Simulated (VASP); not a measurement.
Input of a VASP 6.6.1 run:

File INCAR:

```
SYSTEM = Rb3Ge4Br12
  PREC = Accurate
  ENCUT = 520
  EDIFF = 1E-6
  ISMEAR = -1
  SIGMA = 0.05
  LREAL = Auto
  LASPH = .True.
  NELM = 100
  ALGO = Normal
  ISIF = 2
  LWAVE = .False.
  LCHARG = .False.
  GGA = PE
  IVDW = 12
  NELECT = 168.0
  NBANDS = 98
```

The input KPOINTS:

```
Automatic mesh
0
Gamma
  1 1 1
  0 0 0
```

Contents of POSCAR:

```
Rb3Ge4Br12
1.0
   -6.2752220000     -7.6016960000      0.0000000000
    6.2752220000     -7.6016960000      0.0000000000
   -2.2651010000      0.0000000000      7.9938110000
Rb Ge Br
3 4 12
Direct
    0.9798871481      0.3116798916      0.6446737357
    0.4801979557      0.8016081044      0.6743717108
    0.5600541996      0.2075245092      0.3260772615
    0.0947010045      0.1366157964      0.0600964921
    0.9413430767      0.8183958026      0.9858626880
    0.6354081449      0.6200485321      0.0355900333
    0.3738447815      0.4003114068      0.9613187002
    0.7784138549      0.3859841953      0.1158521261
    0.1487748929      0.5638292418      0.9217505893
    0.8322065384      0.6979256847      0.7868337142
    0.9811571122      0.0453901214      0.2806296021
    0.0553459912      0.8702237764      0.7309780029
    0.1410695986      0.3379550822      0.2933644541
    0.3201064996      0.9556088145      0.0786358346
    0.6731077872      0.0798031421      0.8780542847
    0.3118879007      0.1931178243      0.6993910664
    0.3923280207      0.6086591274      0.2078608063
    0.5564745239      0.4563520875      0.7423993387
    0.7076312409      0.7905870514      0.2898617443
```

Potentials or basis: VASP PAW PBE potentials, release 64 (Rb_sv, Ge_d, Br).

Command:

```sh
$ cat potpaw_PBE.64/Rb_sv/POTCAR potpaw_PBE.64/Ge_d/POTCAR potpaw_PBE.64/Br/POTCAR > POTCAR
$ mpirun -np 1 vasp_gam > vasp.out
```

Question: Predict the largest force.

Answer: 2.027 eV/Å.

Question: Predict the dispersion energy per atom.

Answer: -0.185 eV.

Forces on the atoms (eV/Å):
```
Rb  -0.051  0.223  0.420
Rb   0.293 -0.265 -0.004
Rb  -0.030  0.228 -0.159
Ge  -0.461 -1.107 -0.218
Ge  -0.013 -0.339  0.612
Ge  -0.761 -0.283  0.821
Ge  -0.262  0.942 -0.126
Br   0.657 -0.334 -0.164
Br  -0.129  0.109 -0.135
Br   0.007  1.881 -0.755
Br   0.362  0.971  1.071
Br  -0.071 -1.701 -0.608
Br  -0.012 -0.275 -0.658
Br   0.209 -0.130 -0.235
Br   0.039  0.087  0.132
Br  -0.080 -0.108  0.040
Br   0.085  0.000  0.538
Br   0.008 -0.284 -0.381
Br   0.209  0.383 -0.192
```

Caveat: the cell carries a net charge on a neutralising background, which shifts energy and pressure.

The PBE+D3(BJ) single point behind this (19 atoms in its input) took 94 s of wall time on one MPI rank of Intel Xeon 6975P-C (Granite Rapids). The host was shared, so the time is rough.
